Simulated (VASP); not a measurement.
# Au (Gold): structure and properties in VASP

What structure and properties does PBEsol give Au (Gold), and how near are they to the measured ones? The steps: relaxing cell and atoms (PBEsol), density, ELF and potential (PBEsol), band structure (PBEsol), total and projected DOS (PBEsol), volume scan with PBEsol, fit for PBEsol, elastic constants (PBEsol), core levels (PBEsol), band structure (PBEsol + SOC) and self-consistent run (PBEsol), changed input. Left out of this account: 1 further run (phonons: it ended without a result to show). The start is a cell from a database of measured crystal structures.

Main program and level: VASP 6.6.1; PBEsol; plane waves and PAW (Au), in the first sound run; inputs show where later runs differ.

**Measured values to reproduce.**

“Mechanisms for carbon adsorption on Au(110)-(2*1): A work function analysis” (2018, arxiv:1805.06931) quotes from earlier work for Au, fcc (bulk gold, literature value, 298 K): lattice constant a (cubic lattice constant) 4.078 Å [Literature room-temperature value quoted in the computational methods part; includes …].

For Au, fcc (earlier literature value), “Exploring toroidal anvil profiles for larger sample volumes above 4 Mbar” (2024, pmc:11102561) quotes earlier work: bulk modulus (ambient isothermal K0) 167 GPa [Literature ultrasonic value used as fixed fit input; rounded, table lists 166.7 GPa].

This is a report of a sequence of runs, with most program output left out.

The database entry behind the starting cell differs from later determinations by our own check (about 0.15 % short), so it need not match the best structure at ambient conditions.

### 1. Starting point

Before any relaxation, the start is as follows. The structure is cubic, space group Fm-3m (No. 225). The conventional cell has a = 4.072 Å, b = 4.072 Å, c = 4.072 Å, α = 90.00°, β = 90.00°, γ = 90.00°. Nearest to Au lie 12 Au at 2.88 Å.

Structure file:

```cif
data_structure
_symmetry_space_group_name_H-M 'Fm-3m'
_symmetry_Int_Tables_number 225
_cell_length_a 4.0720
_cell_length_b 4.0720
_cell_length_c 4.0720
_cell_angle_alpha 90.000
_cell_angle_beta 90.000
_cell_angle_gamma 90.000
_cell_volume 67.52
loop_
_atom_site_label
_atom_site_type_symbol
_atom_site_symmetry_multiplicity
_atom_site_Wyckoff_symbol
_atom_site_fract_x
_atom_site_fract_y
_atom_site_fract_z
_atom_site_occupancy
Au1 Au 4 a 0.00000 0.00000 0.00000 1
```

### 2. Relaxing cell and atoms (PBEsol)

The start need not lie at this functional's minimum. ISIF = 3 frees volume, shape and positions, and EDIFFG sets the threshold on forces and stress at which the search stops. PBEsol restores the gradient expansion of exchange and is tuned for the cells of solids.

The input, INCAR:

```
SYSTEM = Au
PREC = Accurate
ENCUT = 400
EDIFF = 1E-06
NELM = 100
ISMEAR = 1
SIGMA = 0.2
LREAL = .FALSE.
ALGO = Normal
GGA = PS
NBANDS = 11
LASPH = .TRUE.
LORBIT = 11
LWAVE = .FALSE.
LCHARG = .FALSE.
KPAR = 2
IBRION = 2
NSW = 60
ISIF = 3
EDIFFG = -0.01
```

The input, POSCAR:

```
Au
1.0
    0.0000000000      2.0360000000      2.0360000000
    2.0360000000      0.0000000000      2.0360000000
    2.0360000000      2.0360000000      0.0000000000
Au
1
Direct
    0.0000000000      0.0000000000      0.0000000000
```

The input, KPOINTS:

```
Automatic mesh
0
Gamma
9 9 9
0 0 0
```

Potentials, in the order of the species: Au (PBE family, release 64).

The run is started by

```sh
$ mpirun -np 2 vasp_std
```

Run time: 3.8 s. Hardware: 2 MPI ranks of Intel Xeon 6975P-C (Granite Rapids), shared host; peak memory 0.24 GiB.

This run has no spin polarisation. Its electron count is odd, so without a moment it is a metal by construction. The k-mesh is coarse for a metal. The PAW data sets were made with PBE, which is usual practice but a small mismatch for other functionals. The run keeps the 48 symmetry operations of its start, so it cannot find a distortion of lower symmetry.

Relaxation path:

```csv
step,energy less that of the first step (eV),largest force (eV/Å),pressure (GPa),volume (Å³)
1,0.0000,0.0000,1.21,16.88
2,0.0010,0.0000,-2.10,17.19
3,-0.0004,0.0000,-0.03,16.99
```

```csv
"conventional cell, symmetrised",before,after,change
a (Å),4.072,4.081,+0.2 %
b (Å),4.072,4.081,+0.2 %
c (Å),4.072,4.081,+0.2 %
volume (Å³/atom),16.88,16.99,+0.7 %
```

Final coordinates:

```
Au
1.0
     0.00000    2.04042    2.04042
     2.04042    0.00000    2.04042
     2.04042    2.04042    0.00000
Au
1
Cartesian
  0.0000 0.0000 0.0000
```

This step gave:

| Property | Result |
| --- | --- |
| electrons | 11 |
| bands | 11 |
| irreducible k-points | 35 |
| symmetry operations | 48 |
| free energy (TOTEN) | -3.948 eV |
| energy at zero smearing | -3.949 eV |
| Fermi energy | 9.230 eV |
| pressure | -0.02839 GPa |
| metallic | yes |
| SCF cycles over all ionic steps | 22 |

It ends with forces that vanish by symmetry and a pressure of -0.03 GPa. The volume lies +0.7 % from that of the database's start.

### 3. Density, ELF and potential (PBEsol)

The relaxed cell gets a fresh self-consistent run, on a basis set for its own volume, to fix the density and to check the remaining stress.

Edit INCAR of step 2 so:

```diff
@@ -14,7 +14,5 @@
 LWAVE = .FALSE.
-LCHARG = .FALSE.
-KPAR = 2
-IBRION = 2
-NSW = 60
-ISIF = 3
-EDIFFG = -0.01
+LCHARG = .TRUE.
+ISIF = 2
+LELF = .TRUE.
+LVHAR = .TRUE.
```

The input, POSCAR:

```
Au
1.0
    0.0000000000      2.0404236080      2.0404236080
    2.0404236080      0.0000000000      2.0404236080
    2.0404236080      2.0404236080      0.0000000000
Au
1
Direct
    0.0000000000      0.0000000000      0.0000000000
```

KPOINTS is that of step 2.

The run is started by

```sh
$ mpirun -np 2 vasp_std
```

It took 2.2 s on 2 MPI ranks; peak memory 0.21 GiB.

This step gave:

```yaml
scf_cycles: 11
bands: 12
fermi_energy: 9.231 eV
pressure: 0.01109 GPa
```

Valence electrons inside each PAW sphere by angular momentum. Sphere charges, by row:

```csv
atom,s (e),p (e),d (e),tot (e)
Au1,0.537,0.359,8.753,9.649
```

ELF in the ac plane of the conventional cell at fractional y = 0.000, with atoms of Au within 0.2 Å of it. It is the smooth field of the valence electrons, not physical close to the nuclei.

Values, 14 rows by 14 columns, each cell a mean:
```
0.01 0.04 0.21 0.33 0.25 0.17 0.13 0.12 0.14 0.20 0.30 0.29 0.12 0.02
0.09 0.16 0.30 0.31 0.22 0.18 0.17 0.17 0.17 0.20 0.26 0.32 0.23 0.12
0.29 0.32 0.32 0.26 0.22 0.22 0.25 0.26 0.24 0.22 0.23 0.29 0.32 0.29
0.30 0.28 0.24 0.22 0.26 0.31 0.33 0.32 0.32 0.29 0.24 0.23 0.26 0.30
0.20 0.19 0.20 0.24 0.32 0.30 0.21 0.18 0.24 0.31 0.29 0.22 0.20 0.20
0.14 0.15 0.19 0.28 0.32 0.16 0.04 0.03 0.08 0.24 0.32 0.24 0.17 0.14
0.11 0.14 0.20 0.30 0.29 0.09 0.01 0.11 0.03 0.18 0.32 0.26 0.17 0.12
0.12 0.14 0.20 0.30 0.29 0.12 0.02 0.01 0.04 0.21 0.33 0.25 0.17 0.13
0.17 0.17 0.20 0.26 0.32 0.23 0.12 0.09 0.16 0.30 0.31 0.22 0.18 0.17
0.26 0.24 0.22 0.23 0.29 0.32 0.29 0.29 0.32 0.32 0.26 0.22 0.22 0.25
0.32 0.32 0.29 0.24 0.23 0.26 0.30 0.30 0.28 0.24 0.22 0.26 0.31 0.33
0.18 0.24 0.31 0.29 0.22 0.20 0.20 0.20 0.19 0.20 0.24 0.32 0.30 0.21
0.03 0.08 0.24 0.32 0.24 0.17 0.14 0.14 0.15 0.19 0.28 0.32 0.16 0.04
0.11 0.03 0.18 0.32 0.26 0.17 0.12 0.11 0.14 0.20 0.30 0.29 0.09 0.01
```
Columns run along a (4.1 Å), rows up along c (4.1 Å), edges of the conventional cell, whose origin can differ from the input's. Atoms in or near the plane, at fractional coordinates: Au at (0.00, 0.00), Au at (0.50, 0.50).

Electrostatic potential energy in the ac plane of the conventional cell at fractional y = 0.000, with atoms of Au within 0.2 Å of it. With pseudopotentials it is smooth inside the atoms' cores, unlike the true potential.

Values in eV, 14 rows by 14 columns, each cell a mean:
```
-66 -60 -42 -16  -1   2   3   3   3   1  -6 -28 -52 -64
-55 -47 -29  -8   0   2   2   2   2   1  -2 -17 -38 -52
-31 -24 -11  -2   0   0  -1  -1   0   1   0  -5 -17 -28
 -7  -4  -1   0  -2  -8 -16 -19 -13  -5  -1   0  -2  -6
  1   2   1  -1 -11 -29 -42 -45 -37 -20  -5   1   1   1
  3   3   2  -4 -24 -47 -60 -63 -56 -37 -13   0   2   3
  3   3   1  -7 -31 -55 -66 -66 -63 -45 -19  -1   2   3
  3   3   1  -6 -28 -52 -64 -66 -60 -42 -16  -1   2   3
  2   2   1  -2 -17 -38 -52 -55 -47 -29  -8   0   2   2
 -1   0   1   0  -5 -17 -28 -31 -24 -11  -2   0   0  -1
-19 -13  -5  -1   0  -2  -6  -7  -4  -1   0  -2  -8 -16
-45 -37 -20  -5   1   1   1   1   2   1  -1 -11 -29 -42
-63 -56 -37 -13   0   2   3   3   3   2  -4 -24 -47 -60
-66 -63 -45 -19  -1   2   3   3   3   1  -7 -31 -55 -66
```
Columns run along a (4.1 Å; values clipped at the 3rd and 97th percentile), rows up along c (4.1 Å), edges of the conventional cell, whose origin can differ from the input's. Atoms in or near the plane, at fractional coordinates: Au at (0.00, 0.00), Au at (0.50, 0.50).

Valence density in the ac plane of the conventional cell at fractional y = 0.000, with atoms of Au within 0.2 Å of it. It is the smooth field of the valence electrons, not physical close to the nuclei.

Values in e/Å³, 14 rows by 14 columns, each cell a mean:
```
4.1 3.2 1.9 0.8 0.3 0.2 0.1 0.1 0.1 0.2 0.5 1.3 2.5 3.7
2.7 2.2 1.3 0.6 0.3 0.2 0.2 0.2 0.2 0.2 0.4 0.9 1.7 2.5
1.4 1.1 0.7 0.4 0.3 0.3 0.3 0.3 0.3 0.3 0.3 0.5 0.9 1.3
0.5 0.4 0.3 0.3 0.4 0.6 0.8 0.9 0.7 0.5 0.3 0.3 0.4 0.5
0.2 0.2 0.2 0.3 0.7 1.3 1.9 2.1 1.7 1.0 0.5 0.3 0.2 0.2
0.1 0.1 0.2 0.4 1.1 2.2 3.2 3.5 2.8 1.7 0.7 0.3 0.2 0.1
0.1 0.1 0.2 0.5 1.4 2.7 4.1 4.6 3.5 2.1 0.9 0.3 0.2 0.1
0.1 0.1 0.2 0.5 1.3 2.5 3.7 4.1 3.2 1.9 0.8 0.3 0.2 0.1
0.2 0.2 0.2 0.4 0.9 1.7 2.5 2.7 2.2 1.3 0.6 0.3 0.2 0.2
0.3 0.3 0.3 0.3 0.5 0.9 1.3 1.4 1.1 0.7 0.4 0.3 0.3 0.3
0.9 0.7 0.5 0.3 0.3 0.4 0.5 0.5 0.4 0.3 0.3 0.4 0.6 0.8
2.1 1.7 1.0 0.5 0.3 0.2 0.2 0.2 0.2 0.2 0.3 0.7 1.3 1.9
3.5 2.8 1.7 0.7 0.3 0.2 0.1 0.1 0.1 0.2 0.4 1.1 2.2 3.2
4.6 3.5 2.1 0.9 0.3 0.2 0.1 0.1 0.1 0.2 0.5 1.4 2.7 4.1
```
Columns run along a (4.1 Å), rows up along c (4.1 Å), edges of the conventional cell, whose origin can differ from the input's. Atoms in or near the plane, at fractional coordinates: Au at (0.00, 0.00), Au at (0.50, 0.50).

In this run the pressure is 0.01 GPa, small enough to go on.

### 4. Band structure (PBEsol)

Levels along the symmetry lines show where the bands peak and cross; KPOINTS_OPT computes them in the converged potential.

The input, INCAR:

```
SYSTEM = Au
PREC = Accurate
ENCUT = 400
EDIFF = 1E-06
NELM = 100
ISMEAR = 1
SIGMA = 0.2
LREAL = .FALSE.
ALGO = Normal
GGA = PS
NBANDS = 16
LASPH = .TRUE.
LORBIT = 11
LWAVE = .FALSE.
LCHARG = .FALSE.
KPAR = 2
```

POSCAR is that of step 3.

KPOINTS is that of step 3.

The input, KPOINTS_OPT:

```
Line mode
16
Line-mode
Reciprocal
  0.00000000   0.00000000   0.00000000 GAMMA
  0.50000000   0.00000000   0.50000000 X

  0.50000000   0.00000000   0.50000000 X
  0.50000000   0.25000000   0.75000000 W

  0.50000000   0.25000000   0.75000000 W
  0.37500000   0.37500000   0.75000000 K

  0.37500000   0.37500000   0.75000000 K
  0.00000000   0.00000000   0.00000000 GAMMA

  0.00000000   0.00000000   0.00000000 GAMMA
  0.50000000   0.50000000   0.50000000 L

  0.50000000   0.50000000   0.50000000 L
  0.62500000   0.25000000   0.62500000 U

  0.62500000   0.25000000   0.62500000 U
  0.50000000   0.25000000   0.75000000 W

  0.50000000   0.25000000   0.75000000 W
  0.50000000   0.50000000   0.50000000 L

  0.50000000   0.50000000   0.50000000 L
  0.37500000   0.37500000   0.75000000 K

  0.62500000   0.25000000   0.62500000 U
  0.50000000   0.00000000   0.50000000 X
```

The run is started by

```sh
$ mpirun -np 2 vasp_std
```

It took 5.8 s on 2 MPI ranks; peak memory 0.24 GiB.

Spin-orbit coupling is off here; with elements this heavy it splits and shifts levels by tenths of an eV or more.

Numbers from this step:

```
bands    : 16
pressure : 0.01194 GPa
```

Electronic bands along the path, in eV, zero at the Fermi level; # counts the bands kept:

```csv
point,#2,#3,#4,#5,#6,#7,#8
Γ,-4.59,-4.59,-4.59,-3.05,-3.05,14.60,18.61
0.53 of the way,-5.83,-3.85,-3.19,-3.19,-2.43,14.38,14.38
X,-6.67,-1.88,-1.52,-1.52,1.05,5.87,10.06
0.53 of the way,-6.21,-3.33,-2.51,-1.52,3.41,5.22,8.88
W,-5.07,-5.07,-3.21,-1.51,4.80,6.37,6.37
0.47 of the way,-5.64,-4.30,-3.00,-1.68,4.31,5.22,7.41
K,-5.76,-3.74,-2.77,-1.97,3.92,4.74,7.52
0.53 of the way,-5.19,-4.36,-3.77,-3.65,-1.98,11.77,13.71
Γ,-4.59,-4.59,-4.59,-3.05,-3.05,14.60,18.61
0.53 of the way,-4.65,-4.32,-4.32,-2.81,-2.81,10.60,15.56
L,-4.63,-4.63,-1.84,-1.84,-0.94,3.17,14.03
0.53 of the way,-5.13,-3.99,-3.89,-1.97,2.32,3.17,12.09
U,-5.76,-3.74,-2.77,-1.97,3.92,4.74,7.52
0.47 of the way,-5.67,-4.19,-2.95,-1.73,4.23,5.11,7.45
W,-5.07,-5.07,-3.21,-1.51,4.80,6.37,6.37
0.47 of the way,-5.34,-4.29,-3.65,-1.99,3.01,3.18,11.79
L,-4.63,-4.63,-1.84,-1.84,-0.94,3.17,14.03
0.53 of the way,-5.13,-3.99,-3.89,-1.97,2.32,3.17,12.09
K,-5.76,-3.74,-2.77,-1.97,3.92,4.74,7.52
jump to U,-5.76,-3.74,-2.77,-1.97,3.92,4.74,7.52
0.53 of the way,-6.48,-2.38,-2.13,-1.62,2.23,5.49,9.02
X,-6.67,-1.88,-1.52,-1.52,1.05,5.87,10.06
```

There is no gap at this level.

### 5. Total and projected DOS (PBEsol)

A density of states needs more k-points than a total energy; ISMEAR = -5 takes tetrahedra, and LORBIT projects the states on the PAW spheres. The mesh is finer than in the run before.

Edit INCAR of step 4 so:

```diff
@@ -5,3 +5,3 @@
 NELM = 100
-ISMEAR = 1
+ISMEAR = -5
 SIGMA = 0.2
@@ -16 +16,2 @@
 KPAR = 2
+NEDOS = 2001
```

POSCAR is that of step 4.

The input, KPOINTS:

```
Automatic mesh
0
Gamma
14 14 14
0 0 0
```

The run is started by

```sh
$ mpirun -np 2 vasp_std
```

It took 4.8 s on 2 MPI ranks; peak memory 0.25 GiB.

With tetrahedra the forces and stress of a metal are not exact derivatives of the energy.

Numbers from this step:

* irreducible k-points: 104
* free energy (TOTEN): -3.924 eV
* Fermi energy: 9.375 eV
* pressure: -0.02396 GPa
* DOS at the Fermi level: 0.2837 states/eV/cell

The density of states has structure finer than the step of the table below, so its rows give means over 1 eV, whole bins alone (the curve runs from -12.0 to 7.91 eV). Peaks (eV: height): total -6.6: 1.89, -4.5: 3.77, -3.4: 2.18, -2.1: 3.10; Au d -6.5: 1.32, -4.5: 3.22, -3.4: 1.94, -2.1: 2.97; Au p -5.5: 0.0823, -4.5: 0.135, -3.9: 0.0798, 5.6: 0.124; Au s -6.9: 0.217, -4.5: 0.0645, 3.3: 0.149, 5.5: 0.117.

States under -12.0 eV and over 7.9 eV are left out. Density of states against energy, zero at the Fermi level; means over each step; values in states/eV/cell:

```csv
energy (eV),total,Au d,Au p,Au s
-11,0,0,0,0
-10,0.0160,6.0e-6,2.3e-4,0.00933
-9,0.0893,0.00199,0.00360,0.0486
-8,0.190,0.0238,0.0117,0.0853
-7,1.07,0.608,0.0349,0.183
-6,1.55,1.18,0.0508,0.0605
-5,2.14,1.75,0.0762,0.0315
-4,2.02,1.71,0.0726,0.0284
-3,1.79,1.62,0.0369,0.0169
-2,1.71,1.60,0.0216,0.0186
-1,0.287,0.183,0.0328,0.0303
0,0.288,0.142,0.0487,0.0410
1,0.287,0.112,0.0602,0.0494
2,0.270,0.0860,0.0556,0.0641
3,0.299,0.0797,0.0486,0.101
4,0.268,0.0652,0.0523,0.0830
5,0.357,0.0682,0.0954,0.0915
6,0.345,0.0588,0.0924,0.0942
7,0.278,0.0434,0.0817,0.0674
```

The finer mesh and the other smearing move the Fermi level by +0.14 eV from the 9×9×9 run, one measure of the sampling error in the zero of the bands above. Of the states within 0.3 eV of the Fermi level, the largest shares in the PAW spheres are Au d 49 %, Au p 17 % and Au s 15 %. The rest lies in smaller channels or between the spheres.

### 6. Volume scan with PBEsol, volume scale 0.94

An equation of state needs energies on both sides of the minimum, all on one mesh and cutoff.

The input, INCAR:

```
SYSTEM = Au
PREC = Accurate
ENCUT = 400
EDIFF = 1E-06
NELM = 100
ISMEAR = 1
SIGMA = 0.2
LREAL = .FALSE.
ALGO = Normal
GGA = PS
NBANDS = 11
LASPH = .TRUE.
LORBIT = 11
LWAVE = .FALSE.
LCHARG = .FALSE.
KPAR = 2
ISIF = 2
```

The input, POSCAR:

```
Au
1.0
    0.0000000000      1.9987706223      1.9987706223
    1.9987706223      0.0000000000      1.9987706223
    1.9987706223      1.9987706223      0.0000000000
Au
1
Direct
    0.0000000000      0.0000000000      0.0000000000
```

The input, KPOINTS:

```
Automatic mesh
0
Gamma
9 9 9
0 0 0
```

The run is started by

```sh
$ mpirun -np 2 vasp_std
```

Run time: 1.8 s. Hardware: 2 MPI ranks; peak memory 0.22 GiB.

The scan keeps the cell's shape and the fractional positions fixed.

This step gave:

- bands: 11
- irreducible k-points: 35
- free energy (TOTEN): -3.909 eV
- energy at zero smearing: -3.909 eV
- Fermi energy: 10.16 eV
- pressure: 13.05 GPa

The pressure here is 13.05 GPa.

### 7. Volume scan with PBEsol, volume scale 0.96

INCAR is that of step 6.

The input, POSCAR:

```
Au
1.0
    0.0000000000      2.0128469355      2.0128469355
    2.0128469355      0.0000000000      2.0128469355
    2.0128469355      2.0128469355      0.0000000000
Au
1
Direct
    0.0000000000      0.0000000000      0.0000000000
```

KPOINTS is that of step 6.

The run is started by

```sh
$ mpirun -np 2 vasp_std
```

The job ended after 2 s (2 MPI ranks; peak memory 0.23 GiB).

This step gave:

| Item | Value |
| --- | --- |
| free energy (TOTEN) | -3.931 eV |
| energy at zero smearing | -3.932 eV |
| Fermi energy | 9.808 eV |
| pressure | 8.140 GPa |

The pressure falls from 13.05 to 8.14 GPa.

The run ends at a pressure of 8.14 GPa.

### 8. Volume scan with PBEsol, volume scale 0.98

INCAR is that of step 7.

The input, POSCAR:

```
Au
1.0
    0.0000000000      2.0267290772      2.0267290772
    2.0267290772      0.0000000000      2.0267290772
    2.0267290772      2.0267290772      0.0000000000
Au
1
Direct
    0.0000000000      0.0000000000      0.0000000000
```

KPOINTS is that of step 7.

The run is started by

```sh
$ mpirun -np 2 vasp_std
```

Wall time 2 s (2 MPI ranks); peak memory 0.23 GiB; 3 s of CPU time.

The pressure falls from 8.14 to 3.82 GPa.

The run ends at a pressure of 3.82 GPa.

### 9. Volume scan with PBEsol, volume scale 1

INCAR is that of step 8.

The input, POSCAR:

```
Au
1.0
    0.0000000000      2.0404236080      2.0404236080
    2.0404236080      0.0000000000      2.0404236080
    2.0404236080      2.0404236080      0.0000000000
Au
1
Direct
    0.0000000000      0.0000000000      0.0000000000
```

KPOINTS is that of step 8.

The run is started by

```sh
$ mpirun -np 2 vasp_std
```

Run time: 2 s. Hardware: 2 MPI ranks; peak memory 0.23 GiB.

The pressure falls from 3.82 to 0.01 GPa.

The run ends at a pressure of 0.01 GPa.

### 10. Volume scan with PBEsol, volume scale 1.02

INCAR is that of step 9.

The input, POSCAR:

```
Au
1.0
    0.0000000000      2.0539367409      2.0539367409
    2.0539367409      0.0000000000      2.0539367409
    2.0539367409      2.0539367409      0.0000000000
Au
1
Direct
    0.0000000000      0.0000000000      0.0000000000
```

KPOINTS is that of step 9.

The run is started by

```sh
$ mpirun -np 2 vasp_std
```

It took 2 s on 2 MPI ranks; peak memory 0.23 GiB; 3 s of CPU time.

The pressure falls from 0.01 to -3.34 GPa.

The run ends at a pressure of -3.34 GPa.

### 11. Volume scan with PBEsol, volume scale 1.04

INCAR is that of step 10.

The input, POSCAR:

```
Au
1.0
    0.0000000000      2.0672743662      2.0672743662
    2.0672743662      0.0000000000      2.0672743662
    2.0672743662      2.0672743662      0.0000000000
Au
1
Direct
    0.0000000000      0.0000000000      0.0000000000
```

KPOINTS is that of step 10.

The run is started by

```sh
$ mpirun -np 2 vasp_std
```

Run time: 2 s. Hardware: 2 MPI ranks; peak memory 0.23 GiB.

The pressure falls from -3.34 to -6.23 GPa.

The run ends at a pressure of -6.23 GPa.

### 12. Volume scan with PBEsol, volume scale 1.06

A prediction first. A parabola through the 6 pressures of evenly scaled cells so far, P = 0.00 -178.9 t +514 t² GPa with t = ln(V/V₁) and V₁ the volume at scale 1, gives -8.68 GPa at t = +0.0583.

INCAR is that of step 11.

The input, POSCAR:

```
Au
1.0
    0.0000000000      2.0804420739      2.0804420739
    2.0804420739      0.0000000000      2.0804420739
    2.0804420739      2.0804420739      0.0000000000
Au
1
Direct
    0.0000000000      0.0000000000      0.0000000000
```

KPOINTS is that of step 11.

The run is started by

```sh
$ mpirun -np 2 vasp_std
```

Run time: 2 s. Hardware: 2 MPI ranks; peak memory 0.23 GiB; 3 s of CPU time.

The pressure falls from -6.23 to -8.77 GPa. The parabola predicted -8.68 GPa, +0.09 GPa off.

### 13. The series together

Times are for 2 MPI ranks of Intel Xeon 6975P-C (Granite Rapids), shared host. The runs compared:

```csv
no.,volume scale,energy above the lowest point (meV/atom),pressure (GPa),time,memory (GiB)
1,0.94,39.72,13.05,1.8 s,0.22
2,0.96,16.99,8.140,2 s,0.23
3,0.98,4.05,3.824,2 s,0.23
4,1,0,0.01073,2 s,0.23
5,1.02,3.7,-3.339,2 s,0.23
6,1.04,13.75,-6.235,2 s,0.23
7,1.06,29.43,-8.768,2 s,0.23
```

### 14. Fit for PBEsol

This step: Birch-Murnaghan fit, PBEsol; plane waves and PAW (VASP 6.6.1).

This step runs nothing: it gathers the runs above.

This step gave:

* pressure derivative of the bulk modulus: 6.291
* r.m.s. error of the fit: 6.40e-5 eV/atom
* minimum inside the sampled range: yes
* bulk modulus: 178.1 GPa
* equilibrium volume of the fit: 16.99 Å³/atom

Table of energy above the fitted minimum by volume:

```csv
volume (Å³/atom),energy above the fitted minimum (eV/atom)
15.970,0.0396
16.310,0.0169
16.650,0.00397
16.990,-8.5e-5
17.330,0.00362
17.669,0.0137
18.009,0.0293
```

The fitted volume lies +0.01 % from the relaxed one.

(Continued in part 2 of 2.)

[Lines on the potential files, build, host, timing and source positions are cut from VASP's logs without a mark.]

[Logs are printed without paths, hosts, clocks, repeated set-up lines and the standing remarks that a program may print on its own settings, such as how far it seeks lower states.]

[Hosts, paths, dates, database ids (printed as entryN), source tags and the programs' standing remarks are cut or masked in the printed files.]

[A measured line is paired with the nearest computed mode of its activity, which favours agreement.]

[In band tables of VASP the shares of atoms and orbitals are scaled to a sum of 1 inside the atoms' spheres.]
